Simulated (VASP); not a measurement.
# GaN (P6_3mc) in VASP: single point with PBEsol

Aim: the single point of GaN with PBEsol.

All numbers are computed with VASP 6.6.1; they aren't measurements. Logs are shortened: lines on timing, memory, paths and dates and some standing lists are left out, and cuts for length are marked.

**Experimental background.**

“Studying electronic properties in GaN without electrical contacts using γ-γ vs e−-γ Perturbed Angular Correlations”, 2019, pmc:6823545 quotes, for a bulk crystal of GaN: band gap 3.503 ± 0.005 eV (direct).

How close the calculation comes is told below.

## (1) The cell of the first run

Symmetry: P6_3mc, No. 186, hexagonal system. The conventional cell has a = 3.180 Å, b = 3.180 Å, c = 5.166 Å, α = 90.00°, β = 90.00°, γ = 120.00°. Within 2.6 Å of Ga (site symmetry 3m) lie 4 N at 1.94 to 1.95 Å. Within 2.6 Å of N (site symmetry 3m) lie 4 Ga at 1.94 to 1.95 Å.

## (2) Single point, PBEsol

INCAR reads:

```
ALGO = Normal
EDIFF = 1E-6
ENCUT = 520
GGA = PS
ISIF = 2
ISMEAR = -1
LASPH = True
LCHARG = True
LELF = True
LREAL = False
LVHAR = True
LWAVE = False
NBANDS = 26
NELM = 100
PREC = Accurate
SIGMA = 0.02
```

KPOINTS reads:

```
k-points
0
Gamma
  8 8 5
```

POSCAR reads:

```
GaN
1.0
    3.1800000000      0.0000000000      0.0000000000
   -1.5900000000      2.7539610000      0.0000000000
    0.0000000000      0.0000000000      5.1660000000
Ga N
2 2
Direct
    0.3333333333      0.6666666667      0.0000000000
    0.6666666667      0.3333333333      0.5000000000
    0.3333333333      0.6666666667      0.3750000000
    0.6666666667      0.3333333333      0.8750000000
```

Potentials or basis: VASP PAW PBE potentials, release 64 (Ga_d, N).

Run with:

```bash
$ cat potpaw_PBE.64/Ga_d/POTCAR potpaw_PBE.64/N/POTCAR > POTCAR
$ mpirun -np 1 vasp_std > vasp.out
```

OUTCAR:

```text
EDIFF = 1E-6
   ENCUT = 520
   GGA = PS
   ISIF = 2
   ISMEAR = -1
   LASPH = True
   LREAL = False
   NELM = 100
   PREC = Accurate

 ion  position               nearest neighbor table
   1  0.333  0.667  0.000-   3 1.94   4 1.95   4 1.95   4 1.95
   2  0.667  0.333  0.500-   4 1.94   3 1.95   3 1.95   3 1.95
   3  0.333  0.667  0.375-   1 1.94   2 1.95   2 1.95   2 1.95
   4  0.667  0.333  0.875-   2 1.94   1 1.95   1 1.95   1 1.95

  LATTYP: Found a hexagonal cell.
 ALAT       =     3.1800000000
 C/A-ratio  =     1.6245283019

  Lattice vectors:

 A1 = (   3.1800000000,   0.0000000000,   0.0000000000)
 A2 = (  -1.5900000000,   2.7539610000,   0.0000000000)
 A3 = (   0.0000000000,   0.0000000000,   5.1660000000)

Analysis of symmetry for initial positions (statically):
=====================================================================
 Subroutine PRICEL returns:
 Original cell was already a primitive cell.

 Routine SETGRP: Setting up the symmetry group for a
 hexagonal supercell.

 Subroutine GETGRP returns: Found 12 space group operations
 (whereof  6 operations were pure point group operations)
 out of a pool of 24 trial point group operations.

The static configuration has the point symmetry C_3v.
 The point group associated with its full space group is C_6v.

Analysis of symmetry for dynamics (positions and initial velocities):
=====================================================================
 Subroutine PRICEL returns:
 Original cell was already a primitive cell.

 Routine SETGRP: Setting up the symmetry group for a
 hexagonal supercell.

 Subroutine GETGRP returns: Found 12 space group operations
 (whereof  6 operations were pure point group operations)
 out of a pool of 24 trial point group operations.

The dynamic configuration has the point symmetry C_3v.
 The point group associated with its full space group is C_6v.

 Subroutine INISYM returns: Found 12 space group operations
 (whereof  6 operations are pure point group operations),
 and found     1 'primitive' translations

----------------------------------------------------------------------------------------

                                     Primitive cell

  volume of cell :      45.2417

  direct lattice vectors                    reciprocal lattice vectors
     3.180000000  0.000000000  0.000000000     0.314465409  0.181556674  0.000000000
    -1.590000000  2.753961000  0.000000000     0.000000000  0.363113348  0.000000000
     0.000000000  0.000000000  5.166000000     0.000000000  0.000000000  0.193573364

  length of vectors
     3.180000000  3.180000187  5.166000000     0.363113370  0.363113348  0.193573364

  position of ions in fractional coordinates (direct lattice)
     0.333333333  0.666666667  0.000000000
     0.666666667  0.333333333  0.500000000
     0.333333333  0.666666667  0.375000000
     0.666666667  0.333333333  0.875000000

  ion indices of the primitive-cell ions
   primitive index   ion index
                 1           1
                 2           2
                 3           3
                 4           4

----------------------------------------------------------------------------------------

 KPOINTS: k-points

Automatic generation of k-mesh.
 Grid dimensions read from file:
 generate k-points for:    8    8    5

 Generating k-lattice:

  Cartesian coordinates                     Fractional coordinates (reciprocal lattice)
     0.039308176  0.022694584  0.000000000     0.125000000  0.000000000  0.000000000
     0.000000000  0.045389169  0.000000000     0.000000000  0.125000000  0.000000000
     0.000000000  0.000000000  0.038714673     0.000000000  0.000000000  0.200000000

  Length of vectors
     0.045389171  0.045389169  0.038714673

  Shift w.r.t. Gamma in fractional coordinates (k-lattice)
     0.000000000  0.000000000  0.000000000

 Subroutine IBZKPT returns following result:
 ===========================================

 Found     30 irreducible k-points:

 Following reciprocal coordinates:
            Coordinates               Weight
  0.000000  0.000000  0.000000      1.000000
  0.125000  0.000000  0.000000      6.000000
  0.250000  0.000000  0.000000      6.000000
  0.375000  0.000000  0.000000      6.000000
  0.500000  0.000000  0.000000      3.000000
  0.125000  0.125000  0.000000      6.000000
[... 16 lines left out ...]
  0.250000  0.000000  0.400000     12.000000
  0.375000  0.000000  0.400000     12.000000
 [... further k-points ...]
   k-points           NKPTS =     30   k-points in BZ     NKDIM =     30   number of bands    NBANDS=     26
   number of dos      NEDOS =    301   number of ions     NIONS =      4
   total plane-waves  NPLWV =  23040
   dimension x,y,z NGX =    24 NGY =   24 NGZ =   40
   dimension x,y,z NGXF=    48 NGYF=   48 NGZF=   80
   ions per type =               2   2
   NGX,Y,Z   is equivalent  to a cutoff of  12.55, 12.55, 12.87 a.u.
   NGXF,Y,Z  is equivalent  to a cutoff of  25.09, 25.09, 25.74 a.u.
 SYSTEM =  unknown system
   PREC   = accura    normal or accurate (medium, high low for compatibility)
   ISTART =      0    job   : 0-new  1-cont  2-samecut
   ICHARG =      2    charge: 1-file 2-atom 10-const
   ISPIN  =      1    spin polarized calculation?
   LNONCOLLINEAR =      F non collinear calculations
   LSORBIT =      F    spin-orbit coupling
   LASPH  =      T    aspherical Exc in radial PAW
   ENCUT  =  520.0 eV  38.22 Ry    6.18 a.u.   5.91  5.91  9.61*2*pi/ulx,y,z
   NELM   =    100;   NELMIN=  2; NELMDL= -5     # of ELM steps
   EDIFF  = 0.1E-05   stopping-criterion for ELM
   LREAL  =      F    real-space projection
   EDIFFG = 0.1E-04   stopping-criterion for IOM
   NSW    =      0    number of steps for IOM
   IBRION =     -1    ionic relax: 0-MD 1-quasi-New 2-CG
   NFREE  =      0    steps in history (QN), initial steepest desc. (CG)
   ISIF   =      2    stress and relaxation
   ISYM   =      2    0-nonsym 1-usesym 2-fastsym
   POTIM  = 0.5000    time-step for ionic-motion
   TEBEG  =    0.0;   TEEND  =   0.0 temperature during run
   PSTRESS=    0.0 pullay stress
   NELECT =      36.0000    total number of electrons
   NUPDOWN=      -1.0000    fix difference up-down
   EMIN   =  10.00;   EMAX   =-10.00  energy-range for DOS
   EFERMI =   0.00;   METHOD = LEGACY
   ISMEAR =    -1;   SIGMA  =   0.02  broadening in eV -4-tet -1-fermi 0-gaus
   EFERMI_NEDOS =   21; number of points for ismear=-14 and -15
   IALGO  =     38    algorithm
   IMIX   =      4    mixing-type and parameters
     AMIX     =   0.40;   BMIX     =  1.00
     AMIX_MAG =   1.60;   BMIX_MAG =  1.00
  volume/ion in A,a.u.               =      11.31        76.33
  Fermi-wavevector in a.u.,A,eV,Ry     =   1.517036  2.866782 31.312425  2.301398
  Thomas-Fermi vector in A             =   2.626345
   LORBIT       =      0    0 simple, 1 ext, 2 COOP (PROOUT), +10 PAW based schemes
   GGA     = PS    functional components
   LHFCALC =     F    Hartree Fock is set to
   AEXX    =    0.0000 exact exchange contribution
   IVDW    =     0    specifies the selected vdW correction
   LEPSILON=     F    determine dielectric tensor
   LRPA    =     F    only Hartree local field effects (RPA)
 non-spin polarized calculation
  energy-cutoff  :      520.00
  volume of cell :       45.24
 maximum number of plane-waves:      1236
 NGX is ok and might be reduce to    24
   NGX = 11   NGY = 11   NGZ = 19

 number of electron      36.0000002 magnetization

 Free energy of the ion-electron system (eV)
  ---------------------------------------------------
  ext. energy  EPLUGINS =         0.00000000
  ---------------------------------------------------
  free energy    TOTEN  =       -26.26584589 eV

  energy without entropy =      -26.26584589  energy(sigma->0) =      -26.26584589

 E-fermi :   5.6904     XC(G=0): -11.9574

 val. band max:        5.3013619518   @ k =   0.0000   0.0000   0.0000
 cond. band min:       7.2275552268   @ k =   0.0000   0.0000   0.0000
 fundamental gap:      1.9261932749
 Fermi energy:         5.6904414300

 k-point     1 :       0.0000    0.0000    0.0000
  band No.  band energies     occupation
      1     -10.7686      2.00000
      2      -9.7746      2.00000
      3      -8.1190      2.00000
      4      -8.0969      2.00000
      5      -8.0969      2.00000
      6      -8.0316      2.00000
[... 18 lines left out ...]
     25      16.9839      0.00000
     26      16.9839      0.00000

 k-point     2 :       0.1250    0.0000    0.0000
  band No.  band energies     occupation
      1     -10.6127      2.00000
      2      -9.7354      2.00000
      3      -8.0991      2.00000
      4      -8.0752      2.00000
      5      -8.0535      2.00000
      6      -8.0122      2.00000
[... 18 lines left out ...]
     25      16.5577      0.00000
     26      17.3040      0.00000

 k-point     3 :       0.2500    0.0000    0.0000
  band No.  band energies     occupation
      1     -10.2414      2.00000
      2      -9.6601      2.00000
      3      -8.0586      2.00000
      4      -8.0373      2.00000
      5      -7.9760      2.00000
      6      -7.9262      2.00000
[... 18 lines left out ...]
     25      16.6797      0.00000
     26      17.9790      0.00000

 k-point     4 :       0.3750    0.0000    0.0000
  band No.  band energies     occupation
      1      -9.9108      2.00000
      2      -9.6118      2.00000
      3      -8.0453      2.00000
      4      -8.0235      2.00000
      5      -7.9382      2.00000
      6      -7.8757      2.00000
[... 18 lines left out ...]
     25      17.1072      0.00000
     26      18.5931      0.00000
[... 496 lines left out ...]
      1     -10.2205      2.00000
      2      -9.9354      2.00000
      3      -8.0706      2.00000
      4      -8.0580      2.00000
      5      -8.0488      2.00000
      6      -8.0347      2.00000
[... 18 lines left out ...]
     25      15.8175      0.00000
     26      16.3363      0.00000

 k-point    23 :       0.2500    0.0000    0.4000
  band No.  band energies     occupation
      1      -9.9552      2.00000
      2      -9.7718      2.00000
      3      -8.0479      2.00000
      4      -8.0204      2.00000
      5      -8.0012      2.00000
      6      -7.9667      2.00000
[... 18 lines left out ...]
     25      16.5517      0.00000
     26      17.1665      0.00000

 k-point    24 :       0.3750    0.0000    0.4000
  band No.  band energies     occupation
      1      -9.7460      2.00000
      2      -9.6538      2.00000
      3      -8.0565      2.00000
      4      -8.0217      2.00000
      5      -7.9614      2.00000
      6      -7.9076      2.00000
[... 18 lines left out ...]
     25      16.8673      0.00000
     26      17.8277      0.00000

 [... further k-points ...]
[... 5 lines left out ...]
  --------------------------------------------------------------------------------------
  -------------------------------------------------------------------------------------
  Total        0.0514091      0.0514091      0.6474000      0.0000000      0.0000000     -0.0000000
  in kB        1.8205865      1.8205868     22.9268281      0.0000000      0.0000000     -0.0000000
  external PRESSURE =       8.8560005 kB  Pullay stress =       0.0000000 kB

 VOLUME and BASIS-vectors are now :
 -----------------------------------------------------------------------------
  energy-cutoff  :      520.00
  volume of cell :       45.24
      direct lattice vectors                 reciprocal lattice vectors
     3.180000000  0.000000000  0.000000000     0.314465409  0.181556674  0.000000000
    -1.590000000  2.753961000  0.000000000     0.000000000  0.363113348  0.000000000
     0.000000000  0.000000000  5.166000000     0.000000000  0.000000000  0.193573364

 POSITION                                       TOTAL-FORCE (eV/Angst)
 -----------------------------------------------------------------------------------
     -0.00000      1.83597      0.00000        -0.000000      0.000000     -0.131033
      1.59000      0.91799      2.58300         0.000000     -0.000000     -0.131033
     -0.00000      1.83597      1.93725        -0.000000      0.000000      0.131033
      1.59000      0.91799      4.52025         0.000000     -0.000000      0.131033
 -----------------------------------------------------------------------------------
    total drift:                               -0.000001     -0.000001      0.000085

  FREE ENERGIE OF THE ION-ELECTRON SYSTEM (eV)
  ---------------------------------------------------
  free  energy   TOTEN  =       -26.2658458880 eV

  energy  without entropy=      -26.2658458880  energy(sigma->0) =      -26.26584589
```

It took 32 s on 1 thread of Intel Xeon Platinum 8259CL at 2.50GHz (Skylake/Cascade Lake), shared host; peak memory 0.17 GiB.

What came out:

- Free energy: -26.2658 eV
- Pressure: 0.9 GPa
- Largest force: 0.131 eV/Å
- Band gap on the k mesh: 1.93 eV

Forces on the atoms (eV/Å):
```
Ga   0.000  0.000 -0.131
Ga   0.000  0.000 -0.131
N    0.000  0.000  0.131
N    0.000  0.000  0.131
```

Caveat: the PAW data sets were made with another functional, which shifts forces and pressure a little.

## (3) Against experiment

Step 2. Measured gap of GaN: 3.503 eV (direct; quoted in “Studying electronic properties in GaN without electrical contacts using γ-γ vs e−-γ Perturbed Angular Correlations”, 2019, pmc:6823545). This calculation gives 1.93 eV (-1.58 eV). Spin-orbit coupling on Ga is left out. The value is that of PBEsol, without temperature or zero-point motion. Semilocal functionals fall short of measured gaps as a rule.
